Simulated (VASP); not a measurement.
# CsSe2 (Fm-3m) in VASP: notebook

Runs on CsSe2. Level: PBE. Tasks: single point, relaxation of cell and atoms.

All numbers are computed with VASP 6.6.1; they aren't measurements. Logs are shortened: lines on timing, memory, paths and dates and some standing lists are left out, and cuts for length are marked.

### Step 1. The cell of the first run

It takes space group Fm-3m (No. 225, cubic). Conventional cell: a = 7.977 Å, b = 7.977 Å, c = 7.977 Å, α = 90.00°, β = 90.00°, γ = 90.00°. Cs (site symmetry m-3m) has 8 Se at 3.45 Å within 4.5 Å. Within 4.5 Å of Se (site symmetry -43m) lie 4 Cs at 3.45 Å and 6 Se at 3.99 Å.

### Step 2. Single point, PBE

INCAR

```
ALGO     = Normal         # electronic algorithm
EDIFF    = 1E-6           # SCF threshold, eV
ENCUT    = 520            # plane-wave cutoff, eV
GGA      = PE             # functional
ISIF     = 2              # what is computed and relaxed
ISMEAR   = 0              # smearing method
LASPH    = T              # aspherical terms in the spheres
LCHARG   = F              # write CHGCAR
LREAL    = F              # projectors in reciprocal space
LWAVE    = F              # write WAVECAR
NBANDS   = 18             # bands
NELM     = 100            # most SCF steps
PREC     = Accurate       # precision mode
SIGMA    = 0.1            # smearing width, eV
```

KPOINTS

```
k-points
0
Gamma
  6 6 6
```

POSCAR

```
CsSe2
1.0
    0.0000000000      3.9883601181      3.9883601181
    3.9883601181      0.0000000000      3.9883601181
    3.9883601181      3.9883601181      0.0000000000
Cs Se
1 2
Direct
    0.0000000000      0.0000000000      0.0000000000
    0.2500000000      0.2500000000      0.2500000000
    0.7500000000      0.7500000000      0.7500000000
```

Potentials or basis: VASP PAW PBE potentials, release 64 (Cs_sv, Se).

Run with:

```console
cat potpaw_PBE.64/Cs_sv/POTCAR potpaw_PBE.64/Se/POTCAR > POTCAR
mpirun -np 1 vasp_std > vasp.out
```

OUTCAR:

```text
EDIFF = 1E-6
   ENCUT = 520
   GGA = PE
   ISIF = 2
   ISMEAR = 0
   LASPH = T
   LREAL = F
   NELM = 100
   PREC = Accurate

 ion  position               nearest neighbor table
   1  0.000  0.000  0.000-
   2  0.250  0.250  0.250-
   3  0.750  0.750  0.750-

  LATTYP: Found a face centered cubic cell.
 ALAT       =     7.9767202362

  Lattice vectors:

 A1 = (   0.0000000000,   3.9883601181,   3.9883601181)
 A2 = (   3.9883601181,   0.0000000000,   3.9883601181)
 A3 = (   3.9883601181,   3.9883601181,   0.0000000000)

Analysis of symmetry for initial positions (statically):
=====================================================================
 Subroutine PRICEL returns:
 Original cell was already a primitive cell.

 Routine SETGRP: Setting up the symmetry group for a
 face centered cubic supercell.

 Subroutine GETGRP returns: Found 48 space group operations
 (whereof 48 operations were pure point group operations)
 out of a pool of 48 trial point group operations.

The static configuration has the point symmetry O_h .

Analysis of symmetry for dynamics (positions and initial velocities):
=====================================================================
 Subroutine PRICEL returns:
 Original cell was already a primitive cell.

 Routine SETGRP: Setting up the symmetry group for a
 face centered cubic supercell.

 Subroutine GETGRP returns: Found 48 space group operations
 (whereof 48 operations were pure point group operations)
 out of a pool of 48 trial point group operations.

The dynamic configuration has the point symmetry O_h .

 Subroutine INISYM returns: Found 48 space group operations
 (whereof 48 operations are pure point group operations),
 and found     1 'primitive' translations

----------------------------------------------------------------------------------------

                                     Primitive cell

  volume of cell :     126.8858

  direct lattice vectors                    reciprocal lattice vectors
     0.000000000  3.988360118  3.988360118    -0.125364808  0.125364808  0.125364808
     3.988360118  0.000000000  3.988360118     0.125364808 -0.125364808  0.125364808
[... 72 lines left out ...]
   ISPIN  =      1    spin polarized calculation?
   LNONCOLLINEAR =      F non collinear calculations
   LSORBIT =      F    spin-orbit coupling
   LASPH  =      T    aspherical Exc in radial PAW
   ENCUT  =  520.0 eV  38.22 Ry    6.18 a.u.  10.49 10.49 10.49*2*pi/ulx,y,z
   NELM   =    100;   NELMIN=  2; NELMDL= -5     # of ELM steps
   EDIFF  = 0.1E-05   stopping-criterion for ELM
   LREAL  =      F    real-space projection
   EDIFFG = 0.1E-04   stopping-criterion for IOM
   NSW    =      0    number of steps for IOM
   IBRION =     -1    ionic relax: 0-MD 1-quasi-New 2-CG
   NFREE  =      0    steps in history (QN), initial steepest desc. (CG)
   ISIF   =      2    stress and relaxation
   ISYM   =      2    0-nonsym 1-usesym 2-fastsym
   POTIM  = 0.5000    time-step for ionic-motion
   TEBEG  =    0.0;   TEEND  =   0.0 temperature during run
   PSTRESS=    0.0 pullay stress
   NELECT =      21.0000    total number of electrons
   NUPDOWN=      -1.0000    fix difference up-down
   EMIN   =  10.00;   EMAX   =-10.00  energy-range for DOS
   EFERMI =   0.00;   METHOD = LEGACY
   ISMEAR =     0;   SIGMA  =   0.10  broadening in eV -4-tet -1-fermi 0-gaus
   EFERMI_NEDOS =   21; number of points for ismear=-14 and -15
   IALGO  =     38    algorithm
   IMIX   =      4    mixing-type and parameters
     AMIX     =   0.40;   BMIX     =  1.00
     AMIX_MAG =   1.60;   BMIX_MAG =  1.00
  volume/ion in A,a.u.               =      42.30       285.42
  Fermi-wavevector in a.u.,A,eV,Ry     =   0.898829  1.698540 10.992050  0.807893
  Thomas-Fermi vector in A             =   2.021587
   LORBIT       =      0    0 simple, 1 ext, 2 COOP (PROOUT), +10 PAW based schemes
   GGA     = PE    functional components
   LHFCALC =     F    Hartree Fock is set to
   AEXX    =    0.0000 exact exchange contribution
   IVDW    =     0    specifies the selected vdW correction
   LEPSILON=     F    determine dielectric tensor
   LRPA    =     F    only Hartree local field effects (RPA)
 non-spin polarized calculation
 Gauss-broadening in eV      SIGMA  =   0.10
  energy-cutoff  :      520.00
  volume of cell :      126.89
 maximum number of plane-waves:      3479
 NGX is ok and might be reduce to    42
   NGX = 21   NGY = 21   NGZ = 21

 number of electron      21.0000005 magnetization

 Free energy of the ion-electron system (eV)
  ---------------------------------------------------
  ext. energy  EPLUGINS =         0.00000000
  ---------------------------------------------------
  free energy    TOTEN  =        -6.82226293 eV

  energy without entropy =       -6.79418145  energy(sigma->0) =       -6.80822219

 E-fermi :  -0.4825     XC(G=0):  -7.5435

 val. band max:       -0.4899673230   @ k =   0.5000   0.1667   0.0000
 cond. band min:      -0.4708266448   @ k =   0.5000   0.3333   0.0000
 fundamental gap:      0.0191406782
 Fermi energy:        -0.4824938309

 k-point     1 :       0.0000    0.0000    0.0000
  band No.  band energies     occupation
      1     -20.2812      2.00000
      2     -11.9256      2.00000
      3     -11.4124      2.00000
      4      -7.2354      2.00000
      5      -7.2354      2.00000
      6      -7.2354      2.00000
[... 313 lines left out ...]
      5      -7.2493      2.00000
      6      -6.9921      2.00000
[... 10 lines left out ...]
     17       7.5855      0.00000
     18       8.4299      0.00000

------------------------ aborting loop because EDIFF is reached ----------------------------------------

  FORCE on cell =-STRESS in cart. coord.  units (eV):
  Direction    XX          YY          ZZ          XY          YZ          ZX
  --------------------------------------------------------------------------------------
  -------------------------------------------------------------------------------------
  Total        0.0910568      0.0910568      0.0910568      0.0000000      0.0000000     -0.0000000
  in kB        1.1497667      1.1497667      1.1497667      0.0000000      0.0000000     -0.0000000
  external PRESSURE =       1.1497667 kB  Pullay stress =       0.0000000 kB

 VOLUME and BASIS-vectors are now :
 -----------------------------------------------------------------------------
  energy-cutoff  :      520.00
  volume of cell :      126.89
      direct lattice vectors                 reciprocal lattice vectors
     0.000000000  3.988360118  3.988360118    -0.125364808  0.125364808  0.125364808
     3.988360118  0.000000000  3.988360118     0.125364808 -0.125364808  0.125364808
     3.988360118  3.988360118  0.000000000     0.125364808  0.125364808 -0.125364808

 POSITION                                       TOTAL-FORCE (eV/Angst)
 -----------------------------------------------------------------------------------
      0.00000      0.00000      0.00000        -0.000000      0.000000     -0.000000
      1.99418      1.99418      1.99418        -0.000000     -0.000000     -0.000000
      5.98254      5.98254      5.98254         0.000000      0.000000      0.000000
 -----------------------------------------------------------------------------------
    total drift:                               -0.000000     -0.000000     -0.000000

  FREE ENERGIE OF THE ION-ELECTRON SYSTEM (eV)
  ---------------------------------------------------
  free  energy   TOTEN  =        -6.8222629264 eV

  energy  without entropy=       -6.7941814485  energy(sigma->0) =       -6.80822219
```

OSZICAR:

```text
N       E                     dE             d eps       ncg     rms          rms(c)
DAV:   1     0.114027689057E+03    0.11403E+03   -0.79770E+03   576   0.928E+02
DAV:   2     0.397828481679E+01   -0.11005E+03   -0.10728E+03   764   0.159E+02
DAV:   3    -0.667079829925E+01   -0.10649E+02   -0.10565E+02   668   0.529E+01
DAV:   4    -0.680148980760E+01   -0.13069E+00   -0.13062E+00   826   0.686E+00
DAV:   5    -0.680243441608E+01   -0.94461E-03   -0.94451E-03   734   0.563E-01    0.104E+00
DAV:   6    -0.680581190467E+01   -0.33775E-02   -0.85401E-03   780   0.416E-01    0.649E-01
DAV:   7    -0.681885379254E+01   -0.13042E-01   -0.18737E-02   648   0.640E-01    0.107E-01
DAV:   8    -0.682164148213E+01   -0.27877E-02   -0.24497E-03   634   0.244E-01    0.669E-02
DAV:   9    -0.682221357300E+01   -0.57209E-03   -0.66746E-04   632   0.111E-01    0.168E-02
DAV:  10    -0.682224608449E+01   -0.32511E-04   -0.41443E-05   766   0.301E-02    0.615E-03
DAV:  11    -0.682226151159E+01   -0.15427E-04   -0.21222E-05   636   0.206E-02    0.295E-03
DAV:  12    -0.682226271720E+01   -0.12056E-05   -0.16012E-06   622   0.636E-03    0.764E-04
DAV:  13    -0.682226292636E+01   -0.20915E-06   -0.91518E-08   554   0.158E-03
   1 F= -.68222629E+01 E0= -.68082222E+01  d E =-.280815E-01
```

stdout:

```text
POSCAR found type information on POSCAR CsSe
 POSCAR found :  2 types and       3 ions
 scaLAPACK will be used
 LDA part: xc-table for (Slater+PW92), standard interpolation
 POSCAR, INCAR and KPOINTS ok, starting setup
 FFT: planning ... GRIDC
 FFT: planning ... GRID_SOFT
 FFT: planning ... GRID
 WAVECAR not read
 entering main loop
```

Run time: 20 s. Hardware: 1 thread of Intel Xeon 6975P-C (Granite Rapids), shared host; peak memory 0.25 GiB.

What came out:

```yaml
Free_energy: -6.8223 eV
Pressure: 0.1 GPa
Band_gap_on_the_k_mesh: zero (an odd number of electrons rules out a gap without spin polarisation)
```

Caveat: spin-orbit coupling is left out, which moves the levels of the heavy elements.

### Step 3. Relaxation of cell and atoms, PBE

This run uses another cell than the first one, of 28.42 Å³/atom.

INCAR

```
SYSTEM = CsSe2
PREC     = Accurate       ! precision mode
ENCUT    = 600            ! plane-wave cutoff, eV
EDIFF    = 1E-7           ! SCF threshold, eV
ISMEAR   = 0              ! smearing method
SIGMA    = 0.1            ! smearing width, eV
LREAL    = .False.        ! projectors in reciprocal space
LASPH    = .True.         ! aspherical terms in the spheres
NELM     = 100            ! most SCF steps
ALGO     = Normal         ! electronic algorithm
ISIF     = 3              ! what is computed and relaxed
LWAVE    = .False.        ! write WAVECAR
LCHARG   = .False.        ! write CHGCAR
GGA      = PE             ! functional
IBRION   = 2              ! ionic algorithm
NSW      = 80             ! ionic steps
EDIFFG   = -0.05          ! ionic threshold
```

KPOINTS

```
regular mesh
0
Gamma
  6 6 6
  0 0 0
```

POSCAR

```
CsSe2
1.0
    0.0000000000      3.4933488712      3.4933488712
    3.4933488712      0.0000000000      3.4933488712
    3.4933488712      3.4933488712      0.0000000000
Cs Se
1 2
Direct
    0.0000000000      0.0000000000      0.0000000000
    0.2500000000      0.2500000000      0.2500000000
    0.7500000000      0.7500000000      0.7500000000
```

Potentials or basis: VASP PAW PBE potentials, release 64 (Cs_sv, Se).

Run with:

```console
cat potpaw_PBE.64/Cs_sv/POTCAR potpaw_PBE.64/Se/POTCAR > POTCAR
mpirun -np 1 vasp_std > vasp.out
```

Run time: 66 s. Hardware: 1 thread of Intel Xeon 6975P-C (Granite Rapids), shared host; peak memory 0.25 GiB.

Results (log left out):

```
Free energy                           : -6.8200 eV
Relaxed volume                        : 42.82 Å³/atom
Relaxed cell                          : a = 5.664 Å, b = 5.664 Å, c = 5.664 Å, α = 60.00°, β = 60.00°, γ = 60.00°
Space group after relaxing (to 0.1 Å) : Fm-3m (No. 225)
Energy gained by relaxing             : 393.9 meV/atom
Ionic steps                           : 5
Pressure after relaxing               : 0.0 GPa
Band gap on the k mesh                : zero (an odd number of electrons rules out a gap without spin polarisation)
```

Step by step:
```csv
step,energy change (eV),largest force (eV/Å),pressure (GPa),volume (Å³)
1,0.0000,0.0000,13.13,85.26
2,-1.1419,0.0000,1.30,117.34
3,-1.1738,0.0000,0.53,123.04
4,-1.1688,0.0000,-0.56,134.97
5,-1.1816,0.0000,-0.04,128.46
```

Final structure:
```
CELL_PARAMETERS angstrom
0.00000 4.00479 4.00479
4.00479 0.00000 4.00479
4.00479 4.00479 0.00000
ATOMIC_POSITIONS crystal
Cs 0.00000 0.00000 0.00000
Se 0.25000 0.25000 0.25000
Se 0.75000 0.75000 0.75000
```

Levels at points of the mesh, in eV from the Fermi level:
```csv
k point,band 6,band 7,band 8,band 9,band 10,band 11,band 12,band 13,band 14
"(0.00, 0.00, 0.00)",-6.75,-1.40,-1.40,-1.40,0.24,0.24,0.24,4.79,5.72
"(0.50, 0.00, 0.00)",-6.56,-0.92,-0.92,-0.73,-0.51,-0.24,-0.24,6.46,6.46
"(0.50, 0.50, 0.00)",-6.40,-1.79,-0.81,-0.81,0.10,0.10,0.42,5.24,6.50
```

Caveat: the volume moved by over 15 % at a fixed basis, so the end points are rough; spin-orbit coupling is left out, which moves the levels of the heavy elements. Zero-point motion and thermal expansion aren't in these numbers.
